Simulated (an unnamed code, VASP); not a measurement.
# YSb in two plane-wave programs, part 2 of 2

Wanted: the spread between two codes on one cell, functional and k mesh. The cell is taken from a series of VASP runs on this material, whose earlier steps may have relaxed, scaled or displaced it; both programs get it as it stands.

VASP 6.6.1 and the unnamed code.

So far: Starting point; VASP: relaxation of cell and atoms, HSE06.

### 3. The unnamed code: relaxation of cell and atoms, HSE06

Level of this step: the unnamed code beside VASP: Kohn-Sham DFT, plane waves, HSE06 (unnamed code).

The unnamed code runs on its default PAW (the set named soft_2) files.

The same cell, functional, mesh and smearing now go to the unnamed code, which takes its cutoff from its data sets.

Input file input.yaml:

```yaml
crystal:
  lattice:
    - [0.0, 3.095, 3.095]
    - [3.095, 0.0, 3.095]
    - [3.095, 3.095, 0.0]
  atoms:
    - { symbol: Sb, position: [0.0, 0.0, 0.0] }
    - { symbol: "Y", position: [0.5, 0.5, 0.5] }
hamiltonian:
  xc: { exchange: pbe, correlation: pbe, exx: { coeff: 0.25, omega: 0.2 } }
  pseudopotentials: { kind: paw }
kpoints:
  mp_grid: { grid: [4, 4, 4] }
scf:
  occupations: { method: gaussian, width: 0.03 }
relax:
  f_tol: 0.01
  max_steps: 60
  cell: { stress_tol: 0.05 }
output:
  forces: true
  stress: true
```

On the command line:

```console
$ dft run input.yaml --threads 4 --pin off --max-ram 9216MiB --backend cpu --events-out ev --progress --plain --runs-dir out
```

Numbers of over 12 decimals in the logs are rounded to 6 here.

The program printed:

```text
Engine: dft, aarch64-unknown-linux-gnu
Pseudopotentials: kind: paw
Pseudopotential: Sb, paw, valence charge 15, recommended cutoff 420 eV (normal), Sb.paw
Pseudopotential: Y, paw, valence charge 11, recommended cutoff 420 eV (normal), Y.paw
Functional definition: unnamed
  parameter a_1 = 0.25
  parameter omega_1 = 0.2/angstrom
  exchange = pbe_x + (-a_1)*pbe_x_sr(omega_1) + a_1*exact_x_sr(omega_1)
  correlation = pbe_c
Crystal: 2 atoms, lattice volume = 59.294 Å³
Basis set: ecut = 420 eV, 1139 PW (Γ), exchange–correlation on 60×60×60 points (8 copies of the dense FFT grid, shifted against one another)
Bands: 17, of which v1, the nominal top of the filled ones, is band 13 counted from 1 (12 counted from 0)
Symmetry: 48 space group operations
Space group: Fm-3m (ITA 225), of the structure as read, at distance tolerance 3.9e-5 Å
k-points: 8 of 64
Non-local potential: Sb, projectors of the file, l = 0: 2, l = 1: 2, l = 2: 2, l = 3: 2
Non-local potential: Y, projectors of the file, l = 0: 3, l = 1: 2, l = 2: 2, l = 3: 1
PAW form: soft (Blöchl's): semilocal exchange-correlation on the pseudo side does not see the compensation charge
PAW frozen core: Sb, regenerated for the run's functional, and the local potential with it (the file was generated under x = pbe(κ = 0.804, μ = 0.219515), c = pbe(β = 0.066725))
PAW frozen core: Y, regenerated for the run's functional, and the local potential with it (the file was generated under x = pbe(κ = 0.804, μ = 0.219515), c = pbe(β = 0.066725))
PAW one-centre angular grid: Sb, 590 points (default); XC on 64 Gauss nodes
PAW one-centre angular grid: Y, 590 points (default); XC on 64 Gauss nodes
Initial density: superposition of atomic densities (neutral atoms: chi_scale 0, normalization atom), corrected by the library's trained network
Initial wavefunctions: pseudopotential atomic-orbital guess
Functional: x = pbe(κ = 0.804, μ = 0.219515), c = pbe(β = 0.066725), warm-up for x = pbe(κ = 0.804, μ = 0.219515) + 0.25 (exact − pbe) at short range (hse, ω = 0.2 Å⁻¹), c = pbe(β = 0.066725)
SCF iter   1: F=—  HF=-10335.487979 eV  |F-HF|=—  |Δ(HF+E_count)|=         —  Δρ=1.52e-3  dr2=2.19e-3  ethr=1.77e-3  ⟨swp⟩=5.6  Hψ=537  notcnv=0
preconditioner: auto → none  [insulator: Δε(μ)=0.627 eV  Ē_g=6.432 eV  σ=0.030 eV  W_gap=1.00  n_scr=14 (ndim 8)  ℏωp=13.6 eV  f_vac=0.000  D(μ)=0.00/eV (n_scr^D=0)]
iter 2 solved again at ethr=7.96e-7 eV; its pass at ethr=8.42e-6 eV (dr2=2.07e-4 eV) is discarded
SCF iter   2: F=—  HF=-10335.487973 eV  |F-HF|=—  |Δ(HF+E_count)|=   5.37e-6  Δρ=5.78e-4  dr2=2.08e-4  ethr=7.96e-7  ⟨swp⟩=2.5  Hψ=656  notcnv=0
SCF iter   3: F=—  HF=-10335.487963 eV  |F-HF|=—  |Δ(HF+E_count)|=   1.01e-5  Δρ=2.99e-4  dr2=2.13e-5  ethr=7.96e-7  ⟨swp⟩=3.8  Hψ=275  notcnv=0
SCF iter   4: F=—  HF=-10335.487995 eV  |F-HF|=—  |Δ(HF+E_count)|=   3.17e-5  Δρ=5.90e-5  dr2=9.39e-7  ethr=8.19e-8  ⟨swp⟩=3.0  Hψ=268  notcnv=0
SCF iter   5: F=—  HF=-10335.487997 eV  |F-HF|=—  |Δ(HF+E_count)|=   1.85e-6  Δρ=1.41e-5  dr2=8.75e-8  ethr=3.61e-9  ⟨swp⟩=4.0  Hψ=380  notcnv=0
SCF iter   6: F=—  HF=-10335.487997 eV  |F-HF|=—  |Δ(HF+E_count)|=   2.73e-9  Δρ=2.96e-6  dr2=3.40e-9  ethr=3.37e-10  ⟨swp⟩=3.8  Hψ=317  notcnv=0
SCF iter   7: F=—  HF=-10335.487997 eV  |F-HF|=—  |Δ(HF+E_count)|=  7.28e-11  Δρ=4.12e-7  dr2=9.65e-11  ethr=1.31e-11  ⟨swp⟩=3.8  Hψ=295  notcnv=0
SCF iter   8: F=-10335.487997 eV  HF=-10335.487997 eV  |F-HF|=7.28e-12  |Δ(HF+E_count)|=  2.00e-11  Δρ=1.27e-7  dr2=9.98e-12  ethr=1.00e-12  ⟨swp⟩=3.2  Hψ=260  notcnv=0
SCF 1 converged in 8 iterations: F = -10335.487997 eV  dr2 = 9.98e-12
  greatest PAW one-centre occupation: 0.995 electrons in one spin orbital (limit 2), on the Sb atom at site 0 (counted from 0), in its partial waves of l = 2
Initial density: handed on by an earlier stage of this run
Initial wavefunctions: those handed on with the density
Functional: x = pbe(κ = 0.804, μ = 0.219515) + 0.25 (exact − pbe) at short range (hse, ω = 0.2 Å⁻¹), c = pbe(β = 0.066725)
Exchange kernel: α = 0.2500, screened, ω = 0.2000 Å⁻¹, Wigner–Seitz truncation, v(0) = 1116.1466 eV·Å³, q-mesh 4×4×4, nearest image of the exchange supercell L = 17.51 Å, pair-density grid 18×18×18, without the augmentation charges, whose exchange is taken in its separable form by FFT convolution over the k-point mesh (sized by the pseudopotential files, 24×24×24 at the most), smooth part of the exact exchange by density-matrix convolution
Frozen-core exchange: fock
iter 1 solved again at ethr=8.77e-5 eV; its pass at ethr=1.00e-1 eV (dr2=2.28e-2 eV) is discarded
SCF iter   1: F=—  HF=-10342.561786 eV  |F-HF|=—  |Δ(HF+E_count)|=         —  Δρ=5.06e-3  dr2=3.35e-2  ethr=8.77e-5  ⟨swp⟩=4.4  Hψ=645  notcnv=0
preconditioner: auto → none  [insulator: Δε(μ)=0.752 eV  Ē_g=7.684 eV  σ=0.030 eV  W_gap=1.00  n_scr=14 (ndim 8)  ℏωp=13.6 eV  f_vac=0.000  D(μ)=0.00/eV (n_scr^D=0)]
SCF iter   2: F=—  HF=-10342.549649 eV  |F-HF|=—  |Δ(HF+E_count)|=   1.21e-2  Δρ=1.70e-3  dr2=1.68e-3  ethr=8.77e-5  ⟨swp⟩=3.9  Hψ=371  notcnv=0
SCF iter   3: F=—  HF=-10342.555995 eV  |F-HF|=—  |Δ(HF+E_count)|=   6.35e-3  Δρ=1.32e-3  dr2=7.60e-4  ethr=4.07e-6  ⟨swp⟩=4.4  Hψ=390  notcnv=0
[...]
SCF iter   4: F=—  HF=-10342.555915 eV  |F-HF|=—  |Δ(HF+E_count)|=   9.81e-9  Δρ=1.13e-6  dr2=1.48e-9  ethr=8.50e-11  ⟨swp⟩=3.9  Hψ=284  notcnv=0
SCF iter   5: F=-10342.555915 eV  HF=-10342.555915 eV  |F-HF|=6.18e-11  |Δ(HF+E_count)|=   4.45e-9  Δρ=5.80e-7  dr2=1.28e-10  ethr=4.51e-12  ⟨swp⟩=4.5  Hψ=328  notcnv=0
SCF 3 stopped early in 5 iterations: F = -10342.555915 eV  dr2 = 1.28e-10
hybrid outer 2: dexx = +4.209e-7 eV, tail = 6.04e-9 eV, Δε = 1.63e-3 eV (about 3.84e-5 eV left of the loop's levels)
Exchange kernel: α = 0.2500, screened, ω = 0.2000 Å⁻¹, Wigner–Seitz truncation, v(0) = 1116.1466 eV·Å³, q-mesh 4×4×4, nearest image of the exchange supercell L = 17.51 Å, pair-density grid 18×18×18, without the augmentation charges, whose exchange is taken in its separable form by FFT convolution over the k-point mesh (sized by the pseudopotential files, 24×24×24 at the most), smooth part of the exact exchange by density-matrix convolution
Frozen-core exchange: fock
SCF iter   1: F=—  HF=-10342.555915 eV  |F-HF|=—  |Δ(HF+E_count)|=         —  Δρ=1.32e-6  dr2=3.10e-10  ethr=1.16e-10  ⟨swp⟩=7.6  Hψ=409  notcnv=0
preconditioner: auto → none  [insulator: Δε(μ)=0.739 eV  Ē_g=7.569 eV  σ=0.030 eV  W_gap=1.00  n_scr=14 (ndim 8)  ℏωp=13.6 eV  f_vac=0.000  D(μ)=0.00/eV (n_scr^D=0)]
SCF iter   2: F=—  HF=-10342.555915 eV  |F-HF|=—  |Δ(HF+E_count)|=  2.00e-11  Δρ=3.29e-7  dr2=4.72e-11  ethr=1.00e-12  ⟨swp⟩=3.9  Hψ=312  notcnv=0
SCF iter   3: F=-10342.555915 eV  HF=-10342.555915 eV  |F-HF|=1.82e-12  |Δ(HF+E_count)|=  7.28e-11  Δρ=9.26e-8  dr2=2.22e-12  ethr=1.00e-12  ⟨swp⟩=3.0  Hψ=250  notcnv=0
SCF 4 converged in 3 iterations: F = -10342.555915 eV  dr2 = 2.22e-12
  Residual-converged pass: ⟨swp⟩=4.8  Hψ=397  notcnv=0  max |occ|·‖R‖ = 9.3e-9 eV (tolerance 1.0e-8 eV)  dr2=2.30e-12  dr2_onsite=1.18e-13  max |Δocc| = 2.1e-75
hybrid outer 3: dexx = +1.489e-10 eV, tail = 8.54e-12 eV, Δε = 3.53e-5 eV (about 1.49e-6 eV left of the loop's levels)
relax step   1: F+E_penalty+E_count = -10342.55591494 eV  Δ(F+E_penalty+E_count) = +0.000e0 eV  max|allowed force component| = 9.230e-29 eV/Å  Δτ_max = 0.0000 Å  P = -0.088 GPa  Ω = 59.294 Å³  (23 SCF iters, accepted)
[...]
relax step   2: F+E_penalty+E_count = -10342.55593960 eV  Δ(F+E_penalty+E_count) = -2.465e-5 eV  max|allowed force component| = 1.141e-29 eV/Å  Δτ_max = 0.0000 Å  P = +0.078 GPa  Ω = 59.145 Å³  energy of the carried Pulay correction = +1.971e-5 eV  (14 SCF iters, accepted)
[...]
relax step   3: F+E_penalty+E_count = -10342.55594730 eV  Δ(F+E_penalty+E_count) = -7.699e-6 eV  max|allowed force component| = 8.086e-30 eV/Å  Δτ_max = 0.0000 Å  P = -0.000 GPa  Ω = 59.215 Å³  energy of the carried Pulay correction = +1.047e-5 eV  (13 SCF iters, accepted)
[...]
relax step   4: F+E_penalty+E_count = -10342.55594730 eV  Δ(F+E_penalty+E_count) = +1.819e-12 eV  max|allowed force component| = 8.521e-30 eV/Å  Δτ_max = 0.0000 Å  P = -0.000 GPa  Ω = 59.215 Å³  stress off target by 4.45e-4 GPa  SCF on the basis re-selected at this cell (its energy is not comparable with the rows above)  (4 SCF iters)
basis re-selected at this cell: Δ(F+E_penalty+E_count) = +1.819e-12 eV, ΔP = -0.000 GPa vs the last step (what re-selecting the basis moved, of the pressure what is left beyond the Pulay correction that the steps carried, after the strain that the cell walked since its last selection, with what the two solves' SCF thresholds leave and, on support functions, any second-order correction that the steps lacked; it is no  [...]
hybrid SCF converged: 2 outer / 4 inner (+0 warm-up), last move |dexx| = 5.68e-14 eV, tail = 4.63e-14 eV
Stability not checked: this state was not tested for a lower state beside it, because the functional holds exact exchange (a hybrid, or Hartree-Fock), whose exchange loop this test does not read (fock_operator; see scf.lower_state_search)
Free energy (F): -10342.555947 eV
Frozen-core exchange: fock
Harris-Foulkes:  -10342.555947 eV  (|F-HF|=0.00e0)
Internal energy: -10342.555947 eV  (E = F + TS)
E sigma→0 (E₀):  -10342.555947 eV
Fermi energy:    10.085784 eV
--- Per-component energies (eV) ---
  E_band       = -320.565302
  E_kinetic    = 512.147304
  E_local      = -2211.950254  (includes V_loc(G=0)·N_el)
  E_nonlocal   = 412.324280
  E_hartree    = 932.477529
  E_xc         = -250.227757
  E_vxc        = -236.518897  (∫ρ·V_xc dr)
  E_exx        = -68.098233  (= α·E_x^exact, valence–valence)
  E_paw        = -7404.426808  (= ΣΔE_a)
  E_vpaw       = -525.326330  (= ΣTr[D̂ρ^β])
  E_aug_tail   = 0.000002  (compensation charges beyond the density's cutoff)
  E_ewald      = -2264.447289
  E_core_change = -0.354721  (= ΣΔE_core)
  E_smearing   = -0.000000  (= −TS)
  E_closure    = -0.000000  (closes the sum)
  Σ components = -10342.555947   (vs F -10342.555947, Δ=0.00e0)
--- Forces (eV/Å), atoms counted from 1 ---
  atom   1  Sb    -0.00000000     0.00000000    -0.00000000
  atom   2  Y      0.00000000     0.00000000     0.00000000
  max |Σ_I F_I| component: 1.66e-29 eV/Å
--- Stress (GPa, compression-positive) ---
       -0.000445      -0.000000      -0.000000
       -0.000000      -0.000445      -0.000000
       -0.000000      -0.000000      -0.000445
  P = ⅓ Tr σ = -0.0004 GPa (-0.004 kbar)
--- Band table (eV; the first three rows and the last of 8) ---
  k-point 0: bands = [... 9 lower, -1.1570, 10.6083, 10.6083, 10.6083, 11.5127, 11.5127]
  k-point 1: bands = [... 9 lower, -0.4665, 7.2630, 8.6906, 8.6906, 12.2652, 12.3406]
  k-point 2: bands = [... 9 lower, 0.5255, 5.0917, 7.8206, 7.8206, 13.5962, 13.5962]
  k-point 7: bands = [... 9 lower, 0.4365, 7.0429, 7.0429, 7.3008, 12.8364, 12.8364]
  guard bands above this table: 2 of the run's 17 bands. The solve was not asked for them (output.publish_guard_bands: true or output.eigenvalues: true publishes all)
--- Relaxed structure (3 steps of the walk, 3 accepted, 1 SCFs on fresh bases) ---
  F+E_penalty+E_count = -10342.55594730 eV   max|allowed force component| = 8.521e-30 eV/Å   (the final SCF, on the basis selected at the relaxed cell)
  cell:  # Å, volume = 59.2148 Å³
    - [0, 3.093618, 3.093618]
    - [3.093618, 0, 3.093618]
    - [3.093618, 3.093618, 0]
  atoms:
    - { symbol: Sb, position: [0, 0, 0] }
    - { symbol: Y, position: [0.5, 0.5, 0.5] }
```

It took 19 s on 4 threads of Arm Neoverse V2, shared host; peak memory 0.85 GiB; 67 s of CPU time.

### 4. Side by side

Known differences besides the potentials themselves: exact exchange at q = 0 is treated differently, which shows on coarse meshes; VASP keeps PBE cores, the unnamed code makes them for the functional; both relaxations stop at a tolerance, which leaves soft axes loose, and VASP keeps its plane-wave basis; the data sets hold 26 valence electrons in the unnamed code (default PAW (the set named soft_2) files) and 16 in VASP; the cutoff is 420 eV in the unnamed code and 450 eV in VASP; the unnamed code adds a Pulay correction to the stress that steers its cell, VASP none; VASP takes a coarser grid for exact exchange (PRECFOCK = Fast). Total energies have different zeros and are not compared.

The two programs side by side:

```csv
quantity,unnamed code,VASP,difference
volume (Å³),59.21,58.75,+0.80 %
"edge a after relaxation, in the typed setting (Å)",4.375,4.364,+0.26 %
```

The walks stopped with 0.00 GPa left in the unnamed code and -0.01 GPa in VASP; each walk ends within a tolerance, so the volume difference is uncertain by about these residues over the bulk modulus, most in soft cells.

### 5. Outcome

- difference in volume (relaxation of cell and atoms, HSE06): 0.80 %

**Reading.** The difference in volume is 0.80 % (relaxation of cell and atoms, HSE06), within the 1.2 % picked in this series as the mark of a large difference, as far as the stopping tolerances let one tell. How closely two codes agree says nothing of how well the functional describes the real material.

[Lines on the potential files, build, host, timing and source positions are cut from VASP's logs without a mark.]

[Logs are printed without paths, hosts, clocks, repeated set-up lines and the standing remarks that a program may print on its own settings, such as how far it seeks lower states.]

[Hosts, paths, dates, database ids (printed as entryN), source tags and the programs' standing remarks are cut or masked in the printed files.]
